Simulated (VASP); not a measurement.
# Na2WO4 (Fd-3m) in VASP: single point with PBEsol

Aim: the single point of Na2WO4 with PBEsol.

All numbers are computed with VASP 6.6.1; they aren't measurements. Logs are shortened: lines on timing, memory, paths and dates and some standing lists are left out, and cuts for length are marked.

## Step 1: The cell of the first run

It takes space group Fd-3m (No. 227, cubic). Conventional cell: a = 9.109 Å, b = 9.109 Å, c = 9.109 Å, α = 90.00°, β = 90.00°, γ = 90.00°. Within 3.3 Å of Na (site symmetry -3m) lie 6 O at 2.39 Å and 6 Na at 3.22 Å. W (site symmetry -43m) has 4 O at 1.79 Å within 2.4 Å. Within 2.4 Å of O (site symmetry 3m) lie 1 W at 1.79 Å and 3 Na at 2.39 Å.

## Step 2: Single point, PBEsol

INCAR reads:

```
PREC = Accurate
ENCUT = 520
EDIFF = 1E-6
ISMEAR = -1
SIGMA = 0.01
LREAL = F
LASPH = T
NELM = 100
ALGO = Normal
ISIF = 2
LWAVE = F
LCHARG = T
GGA = PS
LELF = T
LVHAR = T
NBANDS = 65
```

KPOINTS reads:

```
regular mesh
0
Gamma
  5 5 5
```

POSCAR reads:

```
Na2WO4
1.0
    0.0000000000      4.5544117940      4.5544117940
    4.5544117940      0.0000000000      4.5544117940
    4.5544117940      4.5544117940      0.0000000000
Na W O
4 2 8
Direct
    0.6250000001      0.1250000000      0.1250000000
    0.1250000000      0.6250000001      0.1250000000
    0.1250000000      0.1250000000      0.6250000001
    0.1250000000      0.1250000000      0.1250000000
    0.7500000002      0.7500000002      0.7500000002
    0.5000000001      0.5000000001      0.5000000001
    0.4101716401      0.8632761202      0.8632761202
    0.8632761202      0.4101716401      0.8632761202
    0.8632761202      0.8632761202      0.4101716401
    0.8632761202      0.8632761202      0.8632761202
    0.8398283602      0.3867238801      0.3867238801
    0.3867238801      0.8398283602      0.3867238801
    0.3867238801      0.3867238801      0.8398283602
    0.3867238801      0.3867238801      0.3867238801
```

Potentials or basis: VASP PAW PBE potentials, release 64 (Na_pv, W_sv, O).

Command:

```sh
$ cat potpaw_PBE.64/Na_pv/POTCAR potpaw_PBE.64/W_sv/POTCAR potpaw_PBE.64/O/POTCAR > POTCAR
$ mpirun -np 1 vasp_std > vasp.out
```

OUTCAR:

```text
PREC = Accurate
   ENCUT = 520
   EDIFF = 1E-6
   ISMEAR = -1
   LREAL = F
   LASPH = T
   NELM = 100
   ISIF = 2
   GGA = PS

 ion  position               nearest neighbor table
   1  0.625  0.125  0.125-
   2  0.125  0.625  0.125-
   3  0.125  0.125  0.625-
   4  0.125  0.125  0.125-
   5  0.750  0.750  0.750-  10 1.79   8 1.79   9 1.79   7 1.79
   6  0.500  0.500  0.500-  14 1.79  12 1.79  13 1.79  11 1.79
   7  0.410  0.863  0.863-   5 1.79
   8  0.863  0.410  0.863-   5 1.79
   9  0.863  0.863  0.410-   5 1.79
  10  0.863  0.863  0.863-   5 1.79
  11  0.840  0.387  0.387-   6 1.79
  12  0.387  0.840  0.387-   6 1.79
  13  0.387  0.387  0.840-   6 1.79
  14  0.387  0.387  0.387-   6 1.79

  LATTYP: Found a face centered cubic cell.
 ALAT       =     9.1088235880

  Lattice vectors:

 A1 = (   0.0000000000,   4.5544117940,   4.5544117940)
 A2 = (   4.5544117940,   0.0000000000,   4.5544117940)
 A3 = (   4.5544117940,   4.5544117940,   0.0000000000)

Analysis of symmetry for initial positions (statically):
=====================================================================
 Subroutine PRICEL returns:
 Original cell was already a primitive cell.

 Routine SETGRP: Setting up the symmetry group for a
 face centered cubic supercell.

 Subroutine GETGRP returns: Found 48 space group operations
 (whereof 24 operations were pure point group operations)
 out of a pool of 48 trial point group operations.

The static configuration has the point symmetry T_d .
 The point group associated with its full space group is O_h .

Analysis of symmetry for dynamics (positions and initial velocities):
=====================================================================
 Subroutine PRICEL returns:
 Original cell was already a primitive cell.

 Routine SETGRP: Setting up the symmetry group for a
 face centered cubic supercell.

 Subroutine GETGRP returns: Found 48 space group operations
 (whereof 24 operations were pure point group operations)
 out of a pool of 48 trial point group operations.

The dynamic configuration has the point symmetry T_d .
 The point group associated with its full space group is O_h .

 Subroutine INISYM returns: Found 48 space group operations
 (whereof 24 operations are pure point group operations),
 and found     1 'primitive' translations

----------------------------------------------------------------------------------------

                                     Primitive cell

  volume of cell :     188.9413

  direct lattice vectors                    reciprocal lattice vectors
     0.000000000  4.554411794  4.554411794    -0.109783661  0.109783661  0.109783661
     4.554411794  0.000000000  4.554411794     0.109783661 -0.109783661  0.109783661
     4.554411794  4.554411794  0.000000000     0.109783661  0.109783661 -0.109783661

  length of vectors
     6.440910928  6.440910928  6.440910928     0.190150879  0.190150879  0.190150879

  position of ions in fractional coordinates (direct lattice)
     0.625000000  0.125000000  0.125000000
     0.125000000  0.625000000  0.125000000
     0.125000000  0.125000000  0.625000000
     0.125000000  0.125000000  0.125000000
     0.750000000  0.750000000  0.750000000
     0.500000000  0.500000000  0.500000000
     0.410171640  0.863276120  0.863276120
     0.863276120  0.410171640  0.863276120
     0.863276120  0.863276120  0.410171640
     0.863276120  0.863276120  0.863276120
     0.839828360  0.386723880  0.386723880
     0.386723880  0.839828360  0.386723880
     0.386723880  0.386723880  0.839828360
     0.386723880  0.386723880  0.386723880

  ion indices of the primitive-cell ions
   primitive index   ion index
                 1           1
                 2           2
                 3           3
                 4           4
                 5           5
                 6           6
                 7           7
                 8           8
                 9           9
                10          10
                11          11
                12          12
                13          13
                14          14

----------------------------------------------------------------------------------------

 KPOINTS: regular mesh

Automatic generation of k-mesh.
 Grid dimensions read from file:
 generate k-points for:    5    5    5

 Generating k-lattice:

  Cartesian coordinates                     Fractional coordinates (reciprocal lattice)
    -0.021956732  0.021956732  0.021956732     0.200000000  0.000000000  0.000000000
     0.021956732 -0.021956732  0.021956732     0.000000000  0.200000000  0.000000000
     0.021956732  0.021956732 -0.021956732     0.000000000  0.000000000  0.200000000

  Length of vectors
     0.038030176  0.038030176  0.038030176

  Shift w.r.t. Gamma in fractional coordinates (k-lattice)
     0.000000000  0.000000000  0.000000000

 Subroutine IBZKPT returns following result:
 ===========================================

 Found     10 irreducible k-points:

 Following reciprocal coordinates:
            Coordinates               Weight
  0.000000  0.000000  0.000000      1.000000
  0.200000  0.000000  0.000000      8.000000
  0.400000  0.000000  0.000000      8.000000
  0.200000  0.200000  0.000000      6.000000
  0.400000  0.200000  0.000000     24.000000
 -0.400000  0.200000  0.000000     24.000000
 -0.200000  0.200000  0.000000     12.000000
  0.400000  0.400000  0.000000      6.000000
 -0.400000  0.400000  0.000000     12.000000
 -0.400000  0.400000  0.200000     24.000000
   k-points           NKPTS =     10   k-points in BZ     NKDIM =     10   number of bands    NBANDS=     65
   number of dos      NEDOS =    301   number of ions     NIONS =     14
   total plane-waves  NPLWV = 110592
   dimension x,y,z NGX =    48 NGY =   48 NGZ =   48
   dimension x,y,z NGXF=    96 NGYF=   96 NGZF=   96
   ions per type =               4   2   8
   NGX,Y,Z   is equivalent  to a cutoff of  12.39, 12.39, 12.39 a.u.
   NGXF,Y,Z  is equivalent  to a cutoff of  24.78, 24.78, 24.78 a.u.
 SYSTEM =  unknown system
   PREC   = accura    normal or accurate (medium, high low for compatibility)
   ISTART =      0    job   : 0-new  1-cont  2-samecut
   ICHARG =      2    charge: 1-file 2-atom 10-const
   ISPIN  =      1    spin polarized calculation?
   LNONCOLLINEAR =      F non collinear calculations
   LSORBIT =      F    spin-orbit coupling
   LASPH  =      T    aspherical Exc in radial PAW
   ENCUT  =  520.0 eV  38.22 Ry    6.18 a.u.  11.98 11.98 11.98*2*pi/ulx,y,z
   NELM   =    100;   NELMIN=  2; NELMDL= -5     # of ELM steps
   EDIFF  = 0.1E-05   stopping-criterion for ELM
   LREAL  =      F    real-space projection
   EDIFFG = 0.1E-04   stopping-criterion for IOM
   NSW    =      0    number of steps for IOM
   IBRION =     -1    ionic relax: 0-MD 1-quasi-New 2-CG
   NFREE  =      0    steps in history (QN), initial steepest desc. (CG)
   ISIF   =      2    stress and relaxation
   ISYM   =      2    0-nonsym 1-usesym 2-fastsym
   POTIM  = 0.5000    time-step for ionic-motion
   TEBEG  =    0.0;   TEEND  =   0.0 temperature during run
   PSTRESS=    0.0 pullay stress
   NELECT =     104.0000    total number of electrons
   NUPDOWN=      -1.0000    fix difference up-down
   EMIN   =  10.00;   EMAX   =-10.00  energy-range for DOS
   EFERMI =   0.00;   METHOD = LEGACY
   ISMEAR =    -1;   SIGMA  =   0.01  broadening in eV -4-tet -1-fermi 0-gaus
   EFERMI_NEDOS =   21; number of points for ismear=-14 and -15
   IALGO  =     38    algorithm
   IMIX   =      4    mixing-type and parameters
     AMIX     =   0.40;   BMIX     =  1.00
     AMIX_MAG =   1.60;   BMIX_MAG =  1.00
  volume/ion in A,a.u.               =      13.50        91.07
  Fermi-wavevector in a.u.,A,eV,Ry     =   1.341664  2.535377 24.491321  1.800061
  Thomas-Fermi vector in A             =   2.469879
   LORBIT       =      0    0 simple, 1 ext, 2 COOP (PROOUT), +10 PAW based schemes
   GGA     = PS    functional components
   LHFCALC =     F    Hartree Fock is set to
   AEXX    =    0.0000 exact exchange contribution
   IVDW    =     0    specifies the selected vdW correction
   LEPSILON=     F    determine dielectric tensor
   LRPA    =     F    only Hartree local field effects (RPA)
 non-spin polarized calculation
  energy-cutoff  :      520.00
  volume of cell :      188.94
 maximum number of plane-waves:      5108
   NGX = 23   NGY = 23   NGZ = 23

 number of electron     103.9999980 magnetization

 Free energy of the ion-electron system (eV)
  ---------------------------------------------------
  ext. energy  EPLUGINS =         0.00000000
  ---------------------------------------------------
  free energy    TOTEN  =      -104.73027601 eV

  energy without entropy =     -104.73027601  energy(sigma->0) =     -104.73027601

 E-fermi :   0.8481     XC(G=0):  -9.8752

 val. band max:        0.4047263732   @ k =   0.0000   0.0000   0.0000
 cond. band min:       5.3756726692   @ k =   0.0000   0.0000   0.0000
 fundamental gap:      4.9709462960
 Fermi energy:         0.8480855806

 k-point     1 :       0.0000    0.0000    0.0000
  band No.  band energies     occupation
      1     -72.5181      2.00000
      2     -72.5177      2.00000
      3     -36.9770      2.00000
      4     -36.9770      2.00000
      5     -36.9770      2.00000
      6     -36.9702      2.00000
[... 56 lines left out ...]
     63       8.3668      0.00000
     64      10.1313      0.00000

 k-point     2 :       0.2000    0.0000    0.0000
  band No.  band energies     occupation
      1     -72.5181      2.00000
      2     -72.5177      2.00000
      3     -36.9773      2.00000
      4     -36.9773      2.00000
      5     -36.9770      2.00000
      6     -36.9702      2.00000
[... 592 lines left out ...]
     63       8.2457      0.00000
     64       9.4103      0.00000
 [bands above 64 left out]

------------------------ aborting loop because EDIFF is reached ----------------------------------------

  FORCE on cell =-STRESS in cart. coord.  units (eV):
  Direction    XX          YY          ZZ          XY          YZ          ZX
  --------------------------------------------------------------------------------------
  -------------------------------------------------------------------------------------
  Total        2.0282479      2.0282479      2.0282479      0.0000000      0.0000000     -0.0000000
  in kB       17.1990608     17.1990608     17.1990608      0.0000000      0.0000000     -0.0000000
  external PRESSURE =      17.1990608 kB  Pullay stress =       0.0000000 kB

 VOLUME and BASIS-vectors are now :
 -----------------------------------------------------------------------------
  energy-cutoff  :      520.00
  volume of cell :      188.94
      direct lattice vectors                 reciprocal lattice vectors
     0.000000000  4.554411794  4.554411794    -0.109783661  0.109783661  0.109783661
     4.554411794  0.000000000  4.554411794     0.109783661 -0.109783661  0.109783661
     4.554411794  4.554411794  0.000000000     0.109783661  0.109783661 -0.109783661

 POSITION                                       TOTAL-FORCE (eV/Angst)
 -----------------------------------------------------------------------------------
      1.13860      3.41581      3.41581        -0.000000     -0.000000     -0.000000
      3.41581      1.13860      3.41581        -0.000000     -0.000000     -0.000000
      3.41581      3.41581      1.13860        -0.000000     -0.000000     -0.000000
      1.13860      1.13860      1.13860        -0.000000     -0.000000     -0.000000
      6.83162      6.83162      6.83162        -0.000000     -0.000000     -0.000000
      4.55441      4.55441      4.55441        -0.000000     -0.000000     -0.000000
      7.86343      5.79981      5.79981         0.245706     -0.245706     -0.245706
      5.79981      7.86343      5.79981        -0.245706      0.245706     -0.245706
      5.79981      5.79981      7.86343        -0.245706     -0.245706      0.245706
      7.86343      7.86343      7.86343         0.245706      0.245706      0.245706
      3.52260      5.58622      5.58622        -0.245706      0.245706      0.245706
      5.58622      3.52260      5.58622         0.245706     -0.245706      0.245706
      5.58622      5.58622      3.52260         0.245706      0.245706     -0.245706
      3.52260      3.52260      3.52260        -0.245706     -0.245706     -0.245706
 -----------------------------------------------------------------------------------
    total drift:                               -0.000003     -0.000003     -0.000001

  FREE ENERGIE OF THE ION-ELECTRON SYSTEM (eV)
  ---------------------------------------------------
  free  energy   TOTEN  =      -104.7302760114 eV

  energy  without entropy=     -104.7302760114  energy(sigma->0) =     -104.73027601
```

Run time: 3.4 min. Hardware: 1 thread of AMD EPYC 7R43 (Zen 3), shared host; peak memory 0.33 GiB.

Results:

| Property | Result |
| --- | --- |
| Free energy | -104.7303 eV |
| Pressure | 1.7 GPa |
| Largest force | 0.426 eV/Å |
| Band gap on the k mesh | 4.97 eV |

Forces on the atoms (eV/Å):
```
Na   0.000  0.000  0.000
Na   0.000  0.000  0.000
Na   0.000  0.000  0.000
Na   0.000  0.000  0.000
W    0.000  0.000  0.000
W    0.000  0.000  0.000
O    0.246 -0.246 -0.246
O   -0.246  0.246 -0.246
O   -0.246 -0.246  0.246
O    0.246  0.246  0.246
O   -0.246  0.246  0.246
O    0.246 -0.246  0.246
O    0.246  0.246 -0.246
O   -0.246 -0.246 -0.246
```

Caveat: the PAW data sets were made with another functional, which shifts forces and pressure a little; spin-orbit coupling is left out, which moves the levels of the heavy elements; an odd mesh through Γ misses points on the zone boundary, where band edges can lie.
